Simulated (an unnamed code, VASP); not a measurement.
**K2S in two plane-wave programs**

Wanted: the spread between two codes on one cell, functional and k mesh. The cell comes out of the VASP series on this material, whose earlier steps may have relaxed, scaled or displaced it; both programs get it as it stands.

Program: the unnamed code. Level of theory: plane waves, with VASP 6.6.1 beside it; relaxation of cell and atoms at PBEsol and relaxation of cell and atoms at PBE. Results are calculated unless marked as measured.

**1. Starting point**

The structure is cubic, space group Fm-3m (No. 225). Conventional cell: a = 7.343 Å, b = 7.343 Å, c = 7.343 Å, α = 90.00°, β = 90.00°, γ = 90.00°. Nearest to K lie 4 S at 3.18 Å. S has 8 K at 3.18 Å nearest. Farther neighbours and most contacts between anions are not listed.

Structure file:

```cif
data_structure
_symmetry_space_group_name_H-M 'Fm-3m'
_symmetry_Int_Tables_number 225
_cell_length_a 7.3429
_cell_length_b 7.3429
_cell_length_c 7.3429
_cell_angle_alpha 90.000
_cell_angle_beta 90.000
_cell_angle_gamma 90.000
_cell_volume 395.91
loop_
_atom_site_label
_atom_site_type_symbol
_atom_site_symmetry_multiplicity
_atom_site_Wyckoff_symbol
_atom_site_fract_x
_atom_site_fract_y
_atom_site_fract_z
_atom_site_occupancy
K1 K 8 c 0.25000 0.25000 0.75000 1
S1 S 4 a 0.00000 0.00000 0.00000 1
```

**2. The unnamed code: relaxation of cell and atoms, PBEsol**

The unnamed code runs on its default PAW (the set named soft_2) files.

The relaxed volume is the usual yardstick between codes: its relative difference is about their pressure difference at one cell divided by the bulk modulus.

input.yaml reads:

```yaml
crystal:
  lattice:
    - [0.0, 3.6714300071, 3.6714300071]
    - [3.6714300071, 0.0, 3.6714300071]
    - [3.6714300071, 3.6714300071, 0.0]
  atoms:
    - { symbol: K, position: [0.75, 0.75, 0.75] }
    - { symbol: K, position: [0.25, 0.25, 0.25] }
    - { symbol: S, position: [0.0, 0.0, 0.0] }
hamiltonian:
  xc: pbesol
  pseudopotentials: { kind: paw }
kpoints:
  mp_grid: { grid: [6, 6, 6] }
scf:
  occupations: { method: gaussian, width: 0.03 }
relax:
  f_tol: 0.01
  max_steps: 60
  cell: { stress_tol: 0.05 }
output:
  forces: true
  stress: true
```

Launch:

```
dft run input.yaml --threads 4 --pin off --max-ram 9216MiB --backend cpu --events-out ev --progress --plain --runs-dir out
```

Numbers of over 12 decimals in the logs are rounded to 6 here.

The program printed:

```text
Engine: dft, aarch64-unknown-linux-gnu
Pseudopotentials: kind: paw
Pseudopotential: K, paw, valence charge 9, recommended cutoff 420 eV (normal), K.paw
Pseudopotential: S, paw, valence charge 6, recommended cutoff 420 eV (normal), S.paw
Functional definition: PBEsol
  exchange = pbesol_x
  correlation = pbesol_c
Crystal: 3 atoms, lattice volume = 98.977 Å³
Basis set: ecut = 420 eV, 1917 PW (Γ), exchange–correlation on 72×72×72 points (8 copies of the dense FFT grid, shifted against one another)
Bands: 16, of which v1, the nominal top of the filled ones, is band 12 counted from 1 (11 counted from 0)
Symmetry: 48 space group operations
Space group: Fm-3m (ITA 225), of the structure as read, at distance tolerance 4.6e-5 Å
k-points: 16 of 216
Non-local potential: K, projectors of the file, l = 0: 3, l = 1: 2, l = 2: 2
Non-local potential: S, projectors of the file, l = 0: 2, l = 1: 2, l = 2: 2
PAW form: soft (Blöchl's): semilocal exchange-correlation on the pseudo side does not see the compensation charge
PAW frozen core: K, regenerated for the run's functional, and the local potential with it (the file was generated under x = pbe(κ = 0.804, μ = 0.219515), c = pbe(β = 0.066725))
PAW frozen core: S, regenerated for the run's functional, and the local potential with it (the file was generated under x = pbe(κ = 0.804, μ = 0.219515), c = pbe(β = 0.066725))
PAW one-centre angular grid: K, 110 points (default); XC on 64 Gauss nodes
PAW one-centre angular grid: S, 110 points (default); XC on 64 Gauss nodes
Initial density: superposition of atomic densities (neutral atoms: chi_scale 0, normalization atom), corrected by the library's trained network
Initial wavefunctions: pseudopotential atomic-orbital guess
Functional: x = pbesol(κ = 0.804, μ = 0.123457), c = pbesol(β = 0.046)
SCF iter   1: F=—  HF=-3920.193349 eV  |F-HF|=—  |Δ(HF+E_count)|=         —  Δρ=2.74e-3  dr2=1.05e-2  ethr=1.77e-3  ⟨swp⟩=6.1  Hψ=1452  notcnv=0
preconditioner: auto → none  [insulator: Δε(μ)=2.291 eV  Ē_g=13.898 eV  σ=0.030 eV  W_gap=1.00  n_scr=14 (ndim 8)  ℏωp=16.7 eV  f_vac=0.134  D(μ)=0.00/eV (n_scr^D=0)  ε∞_Penn≈2.4]
SCF iter   2: F=—  HF=-3920.189015 eV  |F-HF|=—  |Δ(HF+E_count)|=   4.33e-3  Δρ=9.02e-4  dr2=6.01e-4  ethr=4.39e-5  ⟨swp⟩=2.1  Hψ=581  notcnv=0
SCF iter   3: F=—  HF=-3920.188883 eV  |F-HF|=—  |Δ(HF+E_count)|=   1.32e-4  Δρ=4.24e-4  dr2=1.21e-4  ethr=2.51e-6  ⟨swp⟩=2.1  Hψ=326  notcnv=0
SCF iter   4: F=—  HF=-3920.188878 eV  |F-HF|=—  |Δ(HF+E_count)|=   5.46e-6  Δρ=1.86e-4  dr2=2.21e-5  ethr=5.02e-7  ⟨swp⟩=2.0  Hψ=289  notcnv=0
SCF iter   5: F=—  HF=-3920.188866 eV  |F-HF|=—  |Δ(HF+E_count)|=   1.18e-5  Δρ=3.84e-5  dr2=9.47e-7  ethr=9.21e-8  ⟨swp⟩=2.2  Hψ=344  notcnv=0
SCF iter   6: F=-3920.188866 eV  HF=-3920.188866 eV  |F-HF|=1.15e-9  |Δ(HF+E_count)|=   2.35e-7  Δρ=4.33e-6  dr2=1.84e-8  ethr=4.17e-10  ⟨swp⟩=4.1  Hψ=897  notcnv=0
SCF 1 converged in 6 iterations: F = -3920.188866 eV  dr2 = 1.84e-8
  greatest PAW one-centre occupation: 0.987 electrons in one spin orbital (limit 2), on the K atom at site 1 (counted from 0), in its partial waves of l = 0
relax step   1: F+E_penalty+E_count = -3920.18886646 eV  Δ(F+E_penalty+E_count) = +0.000e0 eV  max|allowed force component| = 1.388e-17 eV/Å  Δτ_max = 0.0000 Å  P = -0.050 GPa  Ω = 98.977 Å³  (6 SCF iters, dr2 threshold 1.00e-7 eV, accepted)
[...]
relax step   2: F+E_penalty+E_count = -3920.18889934 eV  Δ(F+E_penalty+E_count) = -3.289e-5 eV  max|allowed force component| = 5.667e-17 eV/Å  Δτ_max = 0.0000 Å  P = -0.022 GPa  Ω = 98.835 Å³  energy of the carried Pulay correction = +9.077e-7 eV  (4 SCF iters, dr2 threshold 6.32e-9 eV, accepted)
[...]
relax step   3: F+E_penalty+E_count = -3920.18889781 eV  Δ(F+E_penalty+E_count) = +1.533e-6 eV  max|allowed force component| = 6.091e-17 eV/Å  Δτ_max = 0.0000 Å  P = -0.022 GPa  Ω = 98.835 Å³  stress off target by 2.17e-2 GPa  SCF on the basis re-selected at this cell (its energy is not comparable with the rows above)  (4 SCF iters)
basis re-selected at this cell: Δ(F+E_penalty+E_count) = +1.533e-6 eV, ΔP = -0.000 GPa vs the last step (what re-selecting the basis moved, of the pressure what is left beyond the Pulay correction that the steps carried, after the strain that the cell walked since its last selection, with what the two solves' SCF thresholds leave and, on support functions, any second-order correction that the steps lacked; it is no m [...]
SCF converged after 4 iterations
Free energy (F): -3920.188898 eV
Harris-Foulkes:  -3920.188898 eV  (|F-HF|=8.19e-12)
Internal energy: -3920.188898 eV  (E = F + TS)
E sigma→0 (E₀):  -3920.188898 eV
Fermi energy:    3.853790 eV
--- Per-component energies (eV) ---
  E_band       = -222.507458
  E_kinetic    = 615.150602
  E_local      = -1358.222683  (includes V_loc(G=0)·N_el)
  E_nonlocal   = 55.717560
  E_hartree    = 472.248740
  E_xc         = -363.909514
  E_vxc        = -415.832724  (∫ρ·V_xc dr)
  E_paw        = -2107.798796  (= ΣΔE_a)
  E_vpaw       = -63.817735  (= ΣTr[D̂ρ^β])
  E_aug_tail   = -0.000004  (compensation charges beyond the density's cutoff)
  E_ewald      = -1233.652523
  E_core_change = 0.277720  (= ΣΔE_core)
  E_smearing   = -0.000000  (= −TS)
  E_closure    = -0.000000  (closes the sum)
  Σ components = -3920.188898   (vs F -3920.188898, Δ=0.00e0)
--- Forces (eV/Å), atoms counted from 1 ---
  atom   1  K     -0.00000000    -0.00000000    -0.00000000
  atom   2  K      0.00000000     0.00000000     0.00000000
  atom   3  S     -0.00000000     0.00000000     0.00000000
  max |Σ_I F_I| component: 1.85e-17 eV/Å
--- Stress (GPa, compression-positive) ---
       -0.021657      -0.000000      -0.000000
       -0.000000      -0.021657      -0.000000
       -0.000000      -0.000000      -0.021657
  P = ⅓ Tr σ = -0.0217 GPa (-0.217 kbar)
--- Relaxed structure (2 steps of the walk, 2 accepted, 1 SCFs on fresh bases) ---
  F+E_penalty+E_count = -3920.18889781 eV   max|allowed force component| = 6.091e-17 eV/Å   (the final SCF, on the basis selected at the relaxed cell)
  cell:  # Å, volume = 98.8349 Å³
    - [0, 3.669669, 3.669669]
    - [3.669669, 0, 3.669669]
    - [3.669669, 3.669669, 0]
  atoms:
    - { symbol: K, position: [0.75, 0.75, 0.75] }
    - { symbol: K, position: [0.25, 0.25, 0.25] }
    - { symbol: S, position: [0, 0, 0] }
```

The job ended after 2.2 s (4 threads of Arm Neoverse N1, shared host; peak memory 0.35 GiB).

**3. VASP: relaxation of cell and atoms, PBEsol**

The same cell, functional, mesh and smearing now go to VASP, with its own data sets and cutoff.

Lines of VASP's logs that name or quote its potential files are left out.

INCAR reads:

```
SYSTEM = K2S
PREC = Accurate
ENCUT = 450
EDIFF = 1E-06
NELM = 100
ISMEAR = 0
SIGMA = 0.03
LREAL = .FALSE.
ALGO = Normal
GGA = PS
NBANDS = 18
LORBIT = 11
LWAVE = .FALSE.
LCHARG = .FALSE.
KPAR = 4
IBRION = 2
NSW = 50
ISIF = 3
EDIFFG = -0.006
```

POSCAR reads:

```
K2S
1.0
    0.0000000000      3.6714300071      3.6714300071
    3.6714300071      0.0000000000      3.6714300071
    3.6714300071      3.6714300071      0.0000000000
K S
2 1
Direct
    0.7500000000      0.7500000000      0.7500000000
    0.2500000000      0.2500000000      0.2500000000
    0.0000000000      0.0000000000      0.0000000000
```

KPOINTS reads:

```
Automatic mesh
0
Gamma
6 6 6
0 0 0
```

The projector-augmented-wave data sets are K_sv and S (PBE family, release 64).

Launch:

```
mpirun -np 4 vasp_std
```

The program printed:

```text
[banner, memory and clock lines left out]
running    4 mpi-ranks, on    1 nodes
 distrk:  each k-point on    1 cores,    4 groups
 distr:  one band on    1 cores,    1 groups

 POSCAR found type information on POSCAR K S
 POSCAR found :  2 types and       3 ions
|                                                                             |
|               ----> ADVICE to this user running VASP <----                  |
|                                                                             |
|     You enforced a specific xc type in the INCAR file but a different       |
|     [... a line on the potential file left out ...]
|     I HOPE YOU KNOW WHAT YOU ARE DOING!                                     |
|                                                                             |

 LDA part: xc-table for (Slater+PW92), standard interpolation
 POSCAR, INCAR and KPOINTS ok, starting setup
 FFT: planning ... GRIDC
 FFT: planning ... GRID_SOFT
 FFT: planning ... GRID
 WAVECAR not read
 entering main loop
       N       E                     dE             d eps       ncg     rms          rms(c)
DAV:   1     0.142816137284E+03    0.14282E+03   -0.10389E+04   576   0.104E+03
DAV:   2     0.108712030048E+01   -0.14173E+03   -0.13912E+03   624   0.297E+02
DAV:   3    -0.109107727658E+02   -0.11998E+02   -0.11962E+02  1024   0.670E+01
DAV:   4    -0.111871602540E+02   -0.27639E+00   -0.27627E+00   824   0.957E+00
DAV:   5    -0.111975496916E+02   -0.10389E-01   -0.10389E-01   936   0.131E+00    0.529E+00
DAV:   6    -0.993679494435E+01    0.12608E+01   -0.35489E+00   734   0.779E+00    0.486E+00
DAV:   7    -0.985701705510E+01    0.79778E-01   -0.91427E-01   732   0.334E+00    0.351E+00
DAV:   8    -0.987881669821E+01   -0.21800E-01   -0.30329E-01   640   0.225E+00    0.120E+00
DAV:   9    -0.985953938123E+01    0.19277E-01   -0.10499E-01   660   0.101E+00    0.498E-01
DAV:  10    -0.986397962381E+01   -0.44402E-02   -0.94827E-03   618   0.426E-01    0.170E-01
DAV:  11    -0.986341657526E+01    0.56305E-03   -0.42055E-03   786   0.209E-01    0.125E-01
DAV:  12    -0.986360989499E+01   -0.19332E-03   -0.12748E-03   620   0.112E-01    0.955E-02
DAV:  13    -0.986360644765E+01    0.34473E-05   -0.50620E-04   690   0.743E-02    0.208E-02
DAV:  14    -0.986360733121E+01   -0.88356E-06   -0.16435E-05   652   0.191E-02    0.426E-03
DAV:  15    -0.986360764386E+01   -0.31266E-06   -0.16453E-06   652   0.490E-03
   1 F= -.98636076E+01 E0= -.98636076E+01  d E =-.986361E+01
 curvature:   0.00 expect dE= 0.000E+00 dE for cont linesearch  0.000E+00
 trial: gam= 0.00000 g(F)=  0.379E-50 g(S)=  0.155E-05 ort = 0.000E+00 (trialstep = 0.100E+01)
 search vector abs. value=  0.155E-05
 reached required accuracy - stopping structural energy minimisation
```

OUTCAR, selected parts (step 3):

```text
ion  position               nearest neighbor table
   1  0.750  0.750  0.750-   3 3.18   3 3.18   3 3.18   3 3.18   2 3.67   2 3.67   2 3.67   2 3.67
                             2 3.67   2 3.67
   2  0.250  0.250  0.250-   3 3.18   3 3.18   3 3.18   3 3.18   1 3.67   1 3.67   1 3.67   1 3.67
                             1 3.67   1 3.67
   3  0.000  0.000  0.000-   1 3.18   2 3.18   1 3.18   1 3.18   1 3.18   2 3.18   2 3.18   2 3.18

  LATTYP: Found a face centered cubic cell.
 ALAT       =     7.3428600142

 Subroutine GETGRP returns: Found 48 space group operations
 (whereof 48 operations were pure point group operations)

The static configuration has the point symmetry O_h .

 Found     16 irreducible k-points:

   k-points           NKPTS =     16   k-points in BZ     NKDIM =     16   number of bands    NBANDS=     18

   dimension x,y,z NGX =    36 NGY =   36 NGZ =   36
   dimension x,y,z NGXF=    72 NGYF=   72 NGZF=   72

   ENCUT  =  450.0 eV  33.07 Ry    5.75 a.u.   8.98  8.98  8.98*2*pi/ulx,y,z

   NELECT =      24.0000    total number of electrons

 k-points in reciprocal lattice and weights: Automatic mesh
   0.00000000  0.00000000  0.00000000       0.005
   0.16666667  0.00000000  0.00000000       0.037
   0.33333333  0.00000000  0.00000000       0.037
   0.50000000  0.00000000  0.00000000       0.019
   0.16666667  0.16666667  0.00000000       0.028
   0.33333333  0.16666667  0.00000000       0.111
   0.50000000  0.16666667  0.00000000       0.111
  -0.33333333  0.16666667  0.00000000       0.111
  -0.16666667  0.16666667  0.00000000       0.056
[...]
-0.33333333  0.33333333  0.16666667       0.111
  -0.33333333  0.50000000  0.16666667       0.056

 average (electrostatic) potential at core
       1 -36.4812       2 -36.4812       3 -89.0074

 E-fermi :  -0.2174

 k-point     1 :       0.0000    0.0000    0.0000
  band No.  band energies     occupation
    ...
      8     -12.7579      2.00000
      9      -9.9771      2.00000
     10      -0.5885      2.00000
     11      -0.5885      2.00000
     12      -0.5885      2.00000
     13       1.9748      0.00000
     14       5.0510      0.00000
     15       5.0510      0.00000
     16       7.1724      0.00000
     17       7.1724      0.00000
    ...

 k-point     2 :       0.1667    0.0000    0.0000
  band No.  band energies     occupation
    ...
      8     -12.7778      2.00000
      9      -9.9148      2.00000
     10      -0.7701      2.00000
     11      -0.5527      2.00000
     12      -0.5527      2.00000
     13       2.5390      0.00000
     14       5.0992      0.00000
     15       5.0992      0.00000
     16       6.5791      0.00000
     17       7.3122      0.00000
    ...

 k-point     3 :       0.3333    0.0000    0.0000
  band No.  band energies     occupation
    ...
      8     -12.8303      2.00000
      9      -9.7992      2.00000
     10      -0.9665      2.00000
     11      -0.4805      2.00000
     12      -0.4805      2.00000
     13       3.5699      0.00000
     14       5.2809      0.00000
     15       5.2809      0.00000
     16       5.5847      0.00000
     17       7.1843      0.00000
    ...

  Total        0.0056668      0.0056668      0.0056668     -0.0000000     -0.0000000      0.0000000
  in kB        0.0917309      0.0917309      0.0917309     -0.0000000     -0.0000000      0.0000000
  external PRESSURE =       0.0917309 kB  Pullay stress =       0.0000000 kB

  energy-cutoff  :      450.00
  volume of cell :       98.98
      direct lattice vectors                 reciprocal lattice vectors
     0.000000000  3.671430007  3.671430007    -0.136186717  0.136186717  0.136186717
     3.671430007  0.000000000  3.671430007     0.136186717 -0.136186717  0.136186717
     3.671430007  3.671430007  0.000000000     0.136186717  0.136186717 -0.136186717

 POSITION                                       TOTAL-FORCE (eV/Angst)
 -----------------------------------------------------------------------------------
      5.50715      5.50715      5.50715        -0.000000     -0.000000     -0.000000
      1.83572      1.83572      1.83572         0.000000      0.000000      0.000000
      0.00000      0.00000      0.00000         0.000000      0.000000      0.000000
 -----------------------------------------------------------------------------------
    total drift:                                0.000000      0.000000      0.000000

  FREE ENERGIE OF THE ION-ELECTRON SYSTEM (eV)
  ---------------------------------------------------
  free  energy   TOTEN  =        -9.8636076439 eV

  energy  without entropy=       -9.8636076439  energy(sigma->0) =       -9.86360764

 reached required accuracy - stopping structural energy minimisation

 total charge
# of ion       s       p       d       tot
------------------------------------------
    1        1.966   5.563   0.037   7.566
    2        1.966   5.563   0.037   7.566
    3        1.310   2.383   0.000   3.693
--------------------------------------------------
tot          5.242  13.509   0.075  18.826

[... 3 further parts left out ...]
```

CONTCAR:

```
K2S
   1.00000000000000
     0.0000000000000000    3.6714300071000001    3.6714300071000001
     3.6714300071000001    0.0000000000000000    3.6714300071000001
     3.6714300071000001    3.6714300071000001    0.0000000000000000
  K               S
     2     1
Direct
     0.7500000000000000    0.7500000000000000    0.7500000000000000
     0.2500000000000000    0.2500000000000000    0.2500000000000000
     0.0000000000000000    0.0000000000000000    0.0000000000000000
```

**4. Comparison**

Known differences besides the PAW data sets themselves: both relaxations stop at a tolerance, which leaves soft axes loose, and VASP keeps its plane-wave basis; the cutoff is 420 eV in the unnamed code and 450 eV in VASP; the unnamed code makes its cores anew for this functional, VASP keeps those of its PBE data sets; VASP leaves aspherical gradient terms in its spheres out (LASPH is not set), the unnamed code keeps them; the unnamed code adds a Pulay correction to the stress that steers its cell, VASP none. Total energies have different zeros and are not compared.

Compared:

```csv
quantity,unnamed code,VASP,difference
volume (Å³),98.83,98.98,-0.14 %
"edge a after relaxation, in the typed setting (Å)",5.190,5.192,-0.05 %
```

The walks stopped with -0.02 GPa left in the unnamed code and 0.01 GPa in VASP; each walk ends within a tolerance, so the volume difference is uncertain by about these residues over the bulk modulus, most in soft cells.

(Part 1 of 2 ends here.)

[Lines on the potential files, build, host, timing and source positions are cut from VASP's logs without a mark.]

[Logs are printed without paths, hosts, clocks, repeated set-up lines and the standing remarks that a program may print on its own settings, such as how far it seeks lower states.]

[Hosts, paths, dates, database ids (printed as entryN), source tags and the programs' standing remarks are cut or masked in the printed files.]
